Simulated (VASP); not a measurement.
# AgAu (P-6m2) in VASP: single point with PBEsol

Aim: the single point of AgAu with PBEsol.

Program: VASP 6.6.1. These are calculated values, not measurements. Logs are shortened: lines on timing, memory, paths and dates and some standing lists are left out, and cuts for length are marked.

### 1 The cell of the first run

It takes space group P-6m2 (No. 187, hexagonal). Conventional cell: a = 2.935 Å, b = 2.935 Å, c = 4.697 Å, α = 90.00°, β = 90.00°, γ = 120.00°. Within 3.8 Å of Ag (site symmetry -6m2) lie 6 Au at 2.90 Å and 6 Ag at 2.94 Å. Au (site symmetry -6m2) has 6 Ag at 2.90 Å and 6 Au at 2.94 Å within 3.8 Å.

### 2 Single point, PBEsol

Input file INCAR:

```
SYSTEM = AgAu
PREC     = Accurate       ! precision mode
ENCUT    = 500            ! plane-wave cutoff, eV
EDIFF    = 1E-6           ! SCF threshold, eV
ISMEAR   = 0              ! smearing method
SIGMA    = 0.15           ! smearing width, eV
LREAL    = .False.        ! projectors in reciprocal space
LASPH    = .True.         ! aspherical terms in the spheres
NELM     = 120            ! most SCF steps
ALGO     = Normal         ! electronic algorithm
ISIF     = 2              ! what is computed and relaxed
LWAVE    = .False.        ! write WAVECAR
LCHARG   = .False.        ! write CHGCAR
GGA      = PS             ! functional
NBANDS   = 18             ! bands
GGA_COMPAT= .False.
```

Input file KPOINTS:

```
Automatic mesh
0
Gamma
  18 18 10
  0 0 0
```

Input file POSCAR:

```
AgAu
1.0
    2.9351665953      0.0000000000      0.0000000000
   -1.4675832977      2.5419288359      0.0000000000
    0.0000000000      0.0000000000      4.6969050500
Ag Au
1 1
Direct
    0.0000000000      0.0000000000      0.5000000000
    0.6666666667      0.3333333333      0.0000000000
```

Potentials or basis: VASP PAW PBE potentials, release 64 (Ag, Au).

Started as:

```sh
> cat potpaw_PBE.64/Ag/POTCAR potpaw_PBE.64/Au/POTCAR > POTCAR
> mpirun -np 1 vasp_std > vasp.out
```

OUTCAR:

```text
SYSTEM = AgAu
   PREC = Accurate
   ENCUT = 500
   EDIFF = 1E-6
   ISMEAR = 0
   LREAL = .False.
   LASPH = .True.
   NELM = 120
   ISIF = 2
   GGA = PS

 ion  position               nearest neighbor table
   1  0.000  0.000  0.500-   2 2.90   2 2.90   2 2.90   2 2.90   2 2.90   2 2.90
   2  0.667  0.333  0.000-   1 2.90   1 2.90   1 2.90   1 2.90   1 2.90   1 2.90

  LATTYP: Found a hexagonal cell.
 ALAT       =     2.9351665953
 C/A-ratio  =     1.6002175337

  Lattice vectors:

 A1 = (   2.9351665953,   0.0000000000,   0.0000000000)
 A2 = (  -1.4675832977,   2.5419288359,   0.0000000000)
 A3 = (   0.0000000000,   0.0000000000,   4.6969050500)

Analysis of symmetry for initial positions (statically):
=====================================================================
 Subroutine PRICEL returns:
 Original cell was already a primitive cell.

 Routine SETGRP: Setting up the symmetry group for a
 hexagonal supercell.

 Subroutine GETGRP returns: Found 12 space group operations
 (whereof 12 operations were pure point group operations)
 out of a pool of 24 trial point group operations.

The static configuration has the point symmetry D_3h.

Analysis of symmetry for dynamics (positions and initial velocities):
=====================================================================
 Subroutine PRICEL returns:
 Original cell was already a primitive cell.

 Routine SETGRP: Setting up the symmetry group for a
 hexagonal supercell.

 Subroutine GETGRP returns: Found 12 space group operations
 (whereof 12 operations were pure point group operations)
 out of a pool of 24 trial point group operations.

The dynamic configuration has the point symmetry D_3h.

 Subroutine INISYM returns: Found 12 space group operations
 (whereof 12 operations are pure point group operations),
 and found     1 'primitive' translations

----------------------------------------------------------------------------------------

                                     Primitive cell

  volume of cell :      35.0435

  direct lattice vectors                    reciprocal lattice vectors
     2.935166595  0.000000000  0.000000000     0.340696164  0.196701022  0.000000000
    -1.467583298  2.541928836  0.000000000     0.000000000  0.393402044  0.000000000
     0.000000000  0.000000000  4.696905050     0.000000000  0.000000000  0.212906156

  length of vectors
     2.935166595  2.935166595  4.696905050     0.393402044  0.393402044  0.212906156

  position of ions in fractional coordinates (direct lattice)
     0.000000000  0.000000000  0.500000000
[... 73 lines left out ...]
   LNONCOLLINEAR =      F non collinear calculations
   LSORBIT =      F    spin-orbit coupling
   LASPH  =      T    aspherical Exc in radial PAW
   ENCUT  =  500.0 eV  36.75 Ry    6.06 a.u.   5.35  5.35  8.56*2*pi/ulx,y,z
   NELM   =    120;   NELMIN=  2; NELMDL= -5     # of ELM steps
   EDIFF  = 0.1E-05   stopping-criterion for ELM
   LREAL  =      F    real-space projection
   EDIFFG = 0.1E-04   stopping-criterion for IOM
   NSW    =      0    number of steps for IOM
   IBRION =     -1    ionic relax: 0-MD 1-quasi-New 2-CG
   NFREE  =      0    steps in history (QN), initial steepest desc. (CG)
   ISIF   =      2    stress and relaxation
   ISYM   =      2    0-nonsym 1-usesym 2-fastsym
   POTIM  = 0.5000    time-step for ionic-motion
   TEBEG  =    0.0;   TEEND  =   0.0 temperature during run
   PSTRESS=    0.0 pullay stress
   NELECT =      22.0000    total number of electrons
   NUPDOWN=      -1.0000    fix difference up-down
   EMIN   =  10.00;   EMAX   =-10.00  energy-range for DOS
   EFERMI =   0.00;   METHOD = LEGACY
   ISMEAR =     0;   SIGMA  =   0.15  broadening in eV -4-tet -1-fermi 0-gaus
   EFERMI_NEDOS =   21; number of points for ismear=-14 and -15
   IALGO  =     38    algorithm
   IMIX   =      4    mixing-type and parameters
     AMIX     =   0.40;   BMIX     =  1.00
     AMIX_MAG =   1.60;   BMIX_MAG =  1.00
  volume/ion in A,a.u.               =      17.52       118.24
  Fermi-wavevector in a.u.,A,eV,Ry     =   1.401780  2.648979 26.735260  1.964986
  Thomas-Fermi vector in A             =   2.524607
   LORBIT       =      0    0 simple, 1 ext, 2 COOP (PROOUT), +10 PAW based schemes
   GGA     = PS    functional components
   LHFCALC =     F    Hartree Fock is set to
   AEXX    =    0.0000 exact exchange contribution
   IVDW    =     0    specifies the selected vdW correction
   LEPSILON=     F    determine dielectric tensor
   LRPA    =     F    only Hartree local field effects (RPA)
 non-spin polarized calculation
 Gauss-broadening in eV      SIGMA  =   0.15
  energy-cutoff  :      500.00
  volume of cell :       35.04
 maximum number of plane-waves:       911
 NGX is ok and might be reduce to    24
   NGX = 11   NGY = 11   NGZ = 17

 number of electron      22.0000006 magnetization

 Free energy of the ion-electron system (eV)
  ---------------------------------------------------
  ext. energy  EPLUGINS =         0.00000000
  ---------------------------------------------------
  free energy    TOTEN  =        -7.27823167 eV

  energy without entropy =       -7.27091002  energy(sigma->0) =       -7.27457084

 E-fermi :   8.2848     XC(G=0): -12.4853

 val. band max:        8.2371516598   @ k =   0.4444   0.0556   0.3000
 cond. band min:       8.2880638561   @ k =   0.5000   0.0000   0.2000
 fundamental gap:      0.0509121963
 Fermi energy:         8.2847629238

 k-point     1 :       0.0000    0.0000    0.0000
  band No.  band energies     occupation
      1      -0.4389      2.00000
      2       1.8447      2.00000
      3       3.7869      2.00000
      4       3.7869      2.00000
      5       3.8262      2.00000
      6       4.2019      2.00000
[... 481 lines left out ...]
      5       4.1186      2.00000
      6       4.1684      2.00000
[... 10 lines left out ...]
     17      19.9867      0.00000
     18      23.0452      0.00000

 [... further k-points ...]
[... 5 lines left out ...]
  --------------------------------------------------------------------------------------
  -------------------------------------------------------------------------------------
  Total       -1.3271862     -1.3271862     -0.8012407      0.0000000      0.0000000      0.0000000
  in kB      -60.6784538    -60.6784538    -36.6324241      0.0000000      0.0000000      0.0000000
  external PRESSURE =     -52.6631106 kB  Pullay stress =       0.0000000 kB

 VOLUME and BASIS-vectors are now :
 -----------------------------------------------------------------------------
  energy-cutoff  :      500.00
  volume of cell :       35.04
      direct lattice vectors                 reciprocal lattice vectors
     2.935166595  0.000000000  0.000000000     0.340696164  0.196701022  0.000000000
    -1.467583298  2.541928836  0.000000000     0.000000000  0.393402044  0.000000000
     0.000000000  0.000000000  4.696905050     0.000000000  0.000000000  0.212906156

 POSITION                                       TOTAL-FORCE (eV/Angst)
 -----------------------------------------------------------------------------------
      0.00000      0.00000      2.34845        -0.000000      0.000000      0.000000
      1.46758      0.84731      0.00000         0.000000      0.000000      0.000000
 -----------------------------------------------------------------------------------
    total drift:                               -0.000000      0.000000      0.000000

  FREE ENERGIE OF THE ION-ELECTRON SYSTEM (eV)
  ---------------------------------------------------
  free  energy   TOTEN  =        -7.2782316721 eV

  energy  without entropy=       -7.2709100175  energy(sigma->0) =       -7.27457084
```

OSZICAR:

```text
N       E                     dE             d eps       ncg     rms          rms(c)
DAV:   1     0.119851842098E+03    0.11985E+03   -0.11425E+04  7992   0.116E+03
DAV:   2    -0.593124674143E+01   -0.12578E+03   -0.11992E+03  8386   0.260E+02
DAV:   3    -0.795263406657E+01   -0.20214E+01   -0.20123E+01  9346   0.356E+01
DAV:   4    -0.796001650766E+01   -0.73824E-02   -0.73817E-02  8878   0.216E+00
DAV:   5    -0.796008096518E+01   -0.64458E-04   -0.64458E-04  8898   0.218E-01    0.959E+00
DAV:   6    -0.731116486304E+01    0.64892E+00   -0.14836E+00  8230   0.117E+01    0.605E+00
DAV:   7    -0.728453062479E+01    0.26634E-01   -0.40357E-02  8892   0.216E+00    0.321E+00
DAV:   8    -0.727836483906E+01    0.61658E-02   -0.51014E-03  8466   0.815E-01    0.204E-01
DAV:   9    -0.727823154026E+01    0.13330E-03   -0.43618E-04  8694   0.376E-01    0.641E-02
DAV:  10    -0.727823034256E+01    0.11977E-05   -0.76944E-05  8454   0.613E-02    0.256E-02
DAV:  11    -0.727823163962E+01   -0.12971E-05   -0.36565E-06  7962   0.297E-02    0.837E-03
DAV:  12    -0.727823167207E+01   -0.32452E-07   -0.63078E-07  4260   0.129E-02
   1 F= -.72782317E+01 E0= -.72745708E+01  d E =-.732165E-02
```

Wall time 76 s (1 thread of Intel Xeon (Emerald Rapids), shared host); peak memory 0.27 GiB.

What came out:

| Item | Value |
| --- | --- |
| Free energy | -7.2782 eV |
| Pressure | -5.3 GPa |
| Band gap on the k mesh | zero (bands 11 and 12 overlap by 6.25 eV) |

Caveat: the cell stands under tension; the PAW data sets were made with another functional, which shifts forces and pressure a little; spin-orbit coupling is left out, which moves the levels of the heavy elements.

The gap in the log of VASP goes by the Fermi energy; the results here count the filled bands.